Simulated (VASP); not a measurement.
# Zr7AsO16 (a cell with a defect) (Cubic zirconia) in VASP: electric field gradients with PBE

Aim: the electric field gradients of Zr7AsO16 (a cell with a defect) (Cubic zirconia) with PBE.

All numbers are computed with VASP 6.6.1; they aren't measurements. Logs are shortened: lines on timing, memory, paths and dates and some standing lists are left out, and cuts for length are marked.

## 1. The structure

The cell holds a defect, 24 atoms: a = 7.170 Å, b = 7.170 Å, c = 7.170 Å, α = 60.00°, β = 60.00°, γ = 60.00°.

## 2. Electric field gradients, PBE, collinear spin, typed start

File INCAR:

```
SYSTEM = Zr7AsO16
ALGO = Normal
EDIFF = 1E-8
ENCUT = 520
GGA = PE
ISIF = 2
ISMEAR = -1
ISPIN = 2
LASPH = .TRUE.
LCHARG = .FALSE.
LEFG = .TRUE.
LMAXMIX = 4
LORBIT = 11
LREAL = Auto
LWAVE = .FALSE.
MAGMOM = 1 0 0 0 0 0 0 0 0 0 0 0 0 0 0 0 0 0 0 0 0 0 0 0
NBANDS = 114
NELM = 150
PREC = Accurate
SIGMA = 0.01
```

File KPOINTS:

```
k-points
0
G
  3 3 3
  0 0 0
```

File POSCAR:

```
Zr7AsO16
1.0
    0.0000000000      5.0700000000      5.0700000000
    5.0700000000      0.0000000000      5.0700000000
    5.0700000000      5.0700000000      0.0000000000
As Zr O
1 7 16
Direct
    0.0000000000      0.0000000000      0.0000000000
    0.0000000000      0.0000000000      0.5000000000
    0.0000000000      0.5000000000      0.0000000000
    0.0000000000      0.5000000000      0.5000000000
    0.5000000000      0.0000000000      0.0000000000
    0.5000000000      0.0000000000      0.5000000000
    0.5000000000      0.5000000000      0.0000000000
    0.5000000000      0.5000000000      0.5000000000
    0.1250000000      0.1250000000      0.1250000000
    0.1250000000      0.1250000000      0.6250000000
    0.1250000000      0.6250000000      0.1250000000
    0.1250000000      0.6250000000      0.6250000000
    0.6250000000      0.1250000000      0.1250000000
    0.6250000000      0.1250000000      0.6250000000
    0.6250000000      0.6250000000      0.1250000000
    0.6250000000      0.6250000000      0.6250000000
    0.3750000000      0.3750000000      0.3750000000
    0.3750000000      0.3750000000      0.8750000000
    0.3750000000      0.8750000000      0.3750000000
    0.3750000000      0.8750000000      0.8750000000
    0.8750000000      0.3750000000      0.3750000000
    0.8750000000      0.3750000000      0.8750000000
    0.8750000000      0.8750000000      0.3750000000
    0.8750000000      0.8750000000      0.8750000000
```

Potentials or basis: VASP PAW PBE potentials, release 64 (As, Zr_sv, O).

Run with:

```console
> cat potpaw_PBE.64/As/POTCAR potpaw_PBE.64/Zr_sv/POTCAR potpaw_PBE.64/O/POTCAR > POTCAR
> mpirun -np 1 vasp_std > vasp.out
```

OUTCAR:

```text
SYSTEM = Zr7AsO16
   EDIFF = 1E-8
   ENCUT = 520
   GGA = PE
   ISIF = 2
   ISMEAR = -1
   ISPIN = 2
   LASPH = .TRUE.
   LORBIT = 11
   LREAL = Auto
   NELM = 150
   PREC = Accurate

 ion  position               nearest neighbor table
   1  0.000  0.000  0.000-   9 2.20  10 2.20  11 2.20  13 2.20  20 2.20  22 2.20  23 2.20  24 2.20

   2  0.000  0.000  0.500-   9 2.20  10 2.20  12 2.20  14 2.20  19 2.20  21 2.20  23 2.20  24 2.20
                             4 3.59   6 3.59   3 3.59   5 3.59   3 3.59   4 3.59   8 3.59   5 3.59
   3  0.000  0.500  0.000-   9 2.20  11 2.20  12 2.20  15 2.20  18 2.20  21 2.20  22 2.20  24 2.20
                             4 3.59   7 3.59   2 3.59   4 3.59   8 3.59   2 3.59   5 3.59   5 3.59
   4  0.000  0.500  0.500-  10 2.20  11 2.20  12 2.20  16 2.20  17 2.20  21 2.20  22 2.20  23 2.20
                             8 3.59   2 3.59   3 3.59   3 3.59   7 3.59   2 3.59   6 3.59   6 3.59
   5  0.500  0.000  0.000-   9 2.20  13 2.20  14 2.20  15 2.20  18 2.20  19 2.20  20 2.20  24 2.20
                             6 3.59   7 3.59   2 3.59   6 3.59   8 3.59   3 3.59   7 3.59   8 3.59
   6  0.500  0.000  0.500-  10 2.20  13 2.20  14 2.20  16 2.20  17 2.20  19 2.20  20 2.20  23 2.20
                             8 3.59   2 3.59   5 3.59   5 3.59   7 3.59   4 3.59   7 3.59   8 3.59
   7  0.500  0.500  0.000-  11 2.20  13 2.20  15 2.20  16 2.20  17 2.20  18 2.20  20 2.20  22 2.20
                             8 3.59   3 3.59   5 3.59   4 3.59   6 3.59   8 3.59   5 3.59   6 3.59
   8  0.500  0.500  0.500-  12 2.20  14 2.20  15 2.20  16 2.20  17 2.20  18 2.20  19 2.20  21 2.20
                             7 3.59   4 3.59   6 3.59   3 3.59   5 3.59   7 3.59   2 3.59   5 3.59
   9  0.125  0.125  0.125-   1 2.20   2 2.20   3 2.20   5 2.20
  10  0.125  0.125  0.625-   1 2.20   2 2.20   4 2.20   6 2.20
  11  0.125  0.625  0.125-   1 2.20   3 2.20   4 2.20   7 2.20
  12  0.125  0.625  0.625-   2 2.20   3 2.20   4 2.20   8 2.20
  13  0.625  0.125  0.125-   1 2.20   5 2.20   6 2.20   7 2.20
  14  0.625  0.125  0.625-   2 2.20   5 2.20   6 2.20   8 2.20
[... 8 lines left out ...]
  23  0.875  0.875  0.375-   1 2.20   2 2.20   4 2.20   6 2.20
  24  0.875  0.875  0.875-   1 2.20   2 2.20   3 2.20   5 2.20

  LATTYP: Found a face centered cubic cell.
 ALAT       =    10.1400000000

  Lattice vectors:

 A1 = (   0.0000000000,   5.0700000000,   5.0700000000)
 A2 = (   5.0700000000,   0.0000000000,   5.0700000000)
 A3 = (   5.0700000000,   5.0700000000,   0.0000000000)

Analysis of symmetry for initial positions (statically):
=====================================================================
 Subroutine PRICEL returns:
 Original cell was already a primitive cell.

 Routine SETGRP: Setting up the symmetry group for a
 face centered cubic supercell.

 Subroutine GETGRP returns: Found 48 space group operations
 (whereof 48 operations were pure point group operations)
 out of a pool of 48 trial point group operations.

The static configuration has the point symmetry O_h .

Analysis of symmetry for dynamics (positions and initial velocities):
=====================================================================
 Subroutine PRICEL returns:
 Original cell was already a primitive cell.

 Routine SETGRP: Setting up the symmetry group for a
 face centered cubic supercell.

 Subroutine GETGRP returns: Found 48 space group operations
 (whereof 48 operations were pure point group operations)
 out of a pool of 48 trial point group operations.

The dynamic configuration has the point symmetry O_h .

Analysis of structural, dynamic, and magnetic symmetry:
=====================================================================
 Subroutine PRICEL returns:
 Original cell was already a primitive cell.

 Routine SETGRP: Setting up the symmetry group for a
 face centered cubic supercell.

 Subroutine GETGRP returns: Found 48 space group operations
 (whereof 48 operations were pure point group operations)
 out of a pool of 48 trial point group operations.

The overall configuration has the point symmetry O_h .

 Subroutine INISYM returns: Found 48 space group operations
 (whereof 48 operations are pure point group operations),
 and found     1 'primitive' translations

----------------------------------------------------------------------------------------

                                     Primitive cell

  volume of cell :     260.6477

[... 165 lines left out ...]
 Fermi energy:         7.3132720338

 spin component 1

 k-point     1 :       0.0000    0.0000    0.0000
  band No.  band energies     occupation
      1     -41.1099      1.00000
      2     -40.9808      1.00000
      3     -40.9506      1.00000
      4     -40.9506      1.00000
      5     -40.9506      1.00000
      6     -40.9340      1.00000
[... 417 lines left out ...]
    103      11.3694      0.00000
    104      11.4075      0.00000
 Fermi energy:         7.3132720338

 spin component 2

 k-point     1 :       0.0000    0.0000    0.0000
  band No.  band energies     occupation
      1     -41.1092      1.00000
      2     -40.9799      1.00000
      3     -40.9497      1.00000
      4     -40.9497      1.00000
      5     -40.9497      1.00000
      6     -40.9331      1.00000
[... 417 lines left out ...]
    103      11.3750      0.00000
    104      11.4230      0.00000
 [bands above 104 left out]

------------------------ aborting loop because EDIFF is reached ----------------------------------------

  FORCE on cell =-STRESS in cart. coord.  units (eV):
  Direction    XX          YY          ZZ          XY          YZ          ZX
  --------------------------------------------------------------------------------------
  -------------------------------------------------------------------------------------
  Total        9.2915342      9.2915342      9.2915342      0.0000000      0.0000000      0.0000000
  in kB       57.1142055     57.1142055     57.1142055      0.0000000      0.0000000      0.0000000
  external PRESSURE =      57.1142055 kB  Pullay stress =       0.0000000 kB

 VOLUME and BASIS-vectors are now :
 -----------------------------------------------------------------------------
  energy-cutoff  :      520.00
  volume of cell :      260.65
      direct lattice vectors                 reciprocal lattice vectors
     0.000000000  5.070000000  5.070000000    -0.098619329  0.098619329  0.098619329
     5.070000000  0.000000000  5.070000000     0.098619329 -0.098619329  0.098619329
     5.070000000  5.070000000  0.000000000     0.098619329  0.098619329 -0.098619329

 POSITION                                       TOTAL-FORCE (eV/Angst)
 -----------------------------------------------------------------------------------
      0.00000      0.00000      0.00000         0.000000      0.000000     -0.000000
      2.53500      2.53500      0.00000         0.000000      0.000000     -0.000000
      2.53500      0.00000      2.53500         0.000000      0.000000     -0.000000
      5.07000      2.53500      2.53500         0.000000      0.000000     -0.000000
      0.00000      2.53500      2.53500         0.000000      0.000000     -0.000000
      2.53500      5.07000      2.53500         0.000000      0.000000     -0.000000
[... 16 lines left out ...]
      6.33750      6.33750      8.87250        -0.169276     -0.169276      0.169276
      8.87250      8.87250      8.87250         0.169276      0.169276      0.169276
 -----------------------------------------------------------------------------------
    total drift:                                0.000000      0.000000     -0.000000

  FREE ENERGIE OF THE ION-ELECTRON SYSTEM (eV)
  ---------------------------------------------------
  free  energy   TOTEN  =      -215.3435849527 eV

  energy  without entropy=     -215.3387877782  energy(sigma->0) =     -215.34118637

 Electric field gradients (V/A^2)
---------------------------------------------------------------------
 ion       V_xx      V_yy      V_zz      V_xy      V_xz      V_yz
---------------------------------------------------------------------
   1      -0.000    -0.000     0.000     0.000     0.000     0.000
   2      -2.821    -2.821     5.642   -10.983    -0.000    -0.000
   3      -2.821     5.642    -2.821    -0.000   -10.983    -0.000
   4       5.642    -2.821    -2.821    -0.000    -0.000    10.984
   5       5.642    -2.821    -2.821    -0.000    -0.000   -10.983
   6      -2.821     5.642    -2.821    -0.000    10.984    -0.000
[... 16 lines left out ...]
  23      -0.000    -0.000     0.000    25.043   -25.038   -25.038
  24       0.000     0.000    -0.000    25.043    25.043    25.043
---------------------------------------------------------------------

 Electric field gradients after diagonalization (V/A^2)
 (convention: |V_zz| > |V_xx| > |V_yy|)
----------------------------------------------------------------------
 ion       V_xx      V_yy      V_zz     asymmetry (V_yy - V_xx)/ V_zz
----------------------------------------------------------------------
   1      -0.000    -0.000     0.000       0.000
   2       8.162     5.642   -13.805       0.183
   3       8.162     5.642   -13.805       0.183
   4       8.162     5.642   -13.805       0.183
   5       8.162     5.642   -13.805       0.183
   6       8.162     5.642   -13.805       0.183
[... 16 lines left out ...]
  23     -25.043   -25.036    50.079       0.000
  24     -25.043   -25.043    50.086       0.000
----------------------------------------------------------------------

           NMR quadrupolar parameters

 Cq : quadrupolar parameter    Cq=e*Q*V_zz/h
 eta: asymmetry parameters     (V_yy - V_xx)/ V_zz
 Q  : nuclear electric quadrupole moment in mb (millibarn)
----------------------------------------------------------------------
 ion       Cq(MHz)       eta       Q (mb)
----------------------------------------------------------------------
   1       0.000       0.000       1.000
   2      -0.033       0.183       1.000
   3      -0.033       0.183       1.000
   4      -0.033       0.183       1.000
   5      -0.033       0.183       1.000
   6      -0.033       0.183       1.000
[... 16 lines left out ...]
  23       0.121       0.000       1.000
  24       0.121       0.000       1.000
----------------------------------------------------------------------

 total charge

# of ion       s       p       d       tot
------------------------------------------
    1        1.327   0.865   0.140   2.332
    2        2.172   6.056   1.326   9.553
    3        2.172   6.056   1.326   9.553
    4        2.172   6.056   1.326   9.553
    5        2.172   6.056   1.326   9.553
    6        2.172   6.056   1.326   9.553
[... 16 lines left out ...]
   23        1.572   3.495   0.000   5.068
   24        1.572   3.495   0.000   5.068
--------------------------------------------------
tot         41.631  99.543   9.422 150.596

 magnetization (x)

# of ion       s       p       d       tot
------------------------------------------
    1        0.083   0.000  -0.000   0.083
    2       -0.000  -0.000   0.002   0.001
    3       -0.000  -0.000   0.002   0.001
    4       -0.000  -0.000   0.002   0.001
    5       -0.000  -0.000   0.002   0.001
    6       -0.000  -0.000   0.002   0.001
[... 16 lines left out ...]
   23        0.001   0.028   0.000   0.028
   24        0.001   0.028   0.000   0.028
--------------------------------------------------
tot          0.089   0.307   0.007   0.403
```

Run time: 12 min. Hardware: 1 thread of Intel Xeon 6975P-C (Granite Rapids), shared host; peak memory 0.59 GiB.

What came out:

- Free energy: -215.3436 eV
- Pressure: 5.7 GPa
- Largest force: 0.293 eV/Å
- Band gap on the k mesh: none (metal or under the smearing width)
- Net moment: 0.48 μB per cell
- Site moments: As +0.08; Zr +0.00; O +0.03, +0.01 μB
- Valence electrons inside the program's atomic spheres: As 2.33; Zr 9.55; O 5.07, 5.11

Forces in eV/Å, atoms in the order of the input:
```
As   0.000  0.000  0.000
Zr   0.000  0.000  0.000
Zr   0.000  0.000  0.000
Zr   0.000  0.000  0.000
Zr   0.000  0.000  0.000
Zr   0.000  0.000  0.000
Zr   0.000  0.000  0.000
Zr   0.000  0.000  0.000
O   -0.169 -0.169 -0.169
O    0.169  0.169 -0.169
O    0.169 -0.169  0.169
O    0.038 -0.038 -0.038
O   -0.169  0.169  0.169
O   -0.038  0.038 -0.038
O   -0.038 -0.038  0.038
O    0.038  0.038  0.038
O   -0.038 -0.038 -0.038
O    0.038  0.038 -0.038
O    0.038 -0.038  0.038
O    0.169 -0.169 -0.169
O   -0.038  0.038  0.038
O   -0.169  0.169 -0.169
O   -0.169 -0.169  0.169
O    0.169  0.169  0.169
```

Electric field gradients, principal values (V/Å²):
| atom | Vxx | Vyy | Vzz |
| --- | --- | --- | --- |
| 1 As | 0.000 | 0.000 | 0.000 |
| 2 Zr | 5.642 | 8.162 | -13.805 |
| 3 Zr | 5.642 | 8.162 | -13.805 |
| 4 Zr | 5.642 | 8.162 | -13.805 |
| 5 Zr | 5.642 | 8.162 | -13.805 |
| 6 Zr | 5.642 | 8.162 | -13.805 |
| 7 Zr | 5.642 | 8.162 | -13.805 |
| 8 Zr | 0.000 | 0.000 | 0.000 |
| 9 O | -25.043 | -25.043 | 50.086 |
| 10 O | -25.036 | -25.043 | 50.079 |
| 11 O | -25.036 | -25.043 | 50.079 |
| 12 O | -4.528 | -4.535 | 9.063 |
| 13 O | -25.036 | -25.043 | 50.079 |
| 14 O | -4.528 | -4.535 | 9.063 |
| 15 O | -4.528 | -4.535 | 9.063 |
| 16 O | -4.535 | -4.535 | 9.070 |
| 17 O | -4.535 | -4.535 | 9.070 |
| 18 O | -4.528 | -4.535 | 9.063 |
| 19 O | -4.528 | -4.535 | 9.063 |
| 20 O | -25.036 | -25.043 | 50.079 |
| 21 O | -4.528 | -4.535 | 9.063 |
| 22 O | -25.036 | -25.043 | 50.079 |
| 23 O | -25.036 | -25.043 | 50.079 |
| 24 O | -25.043 | -25.043 | 50.086 |
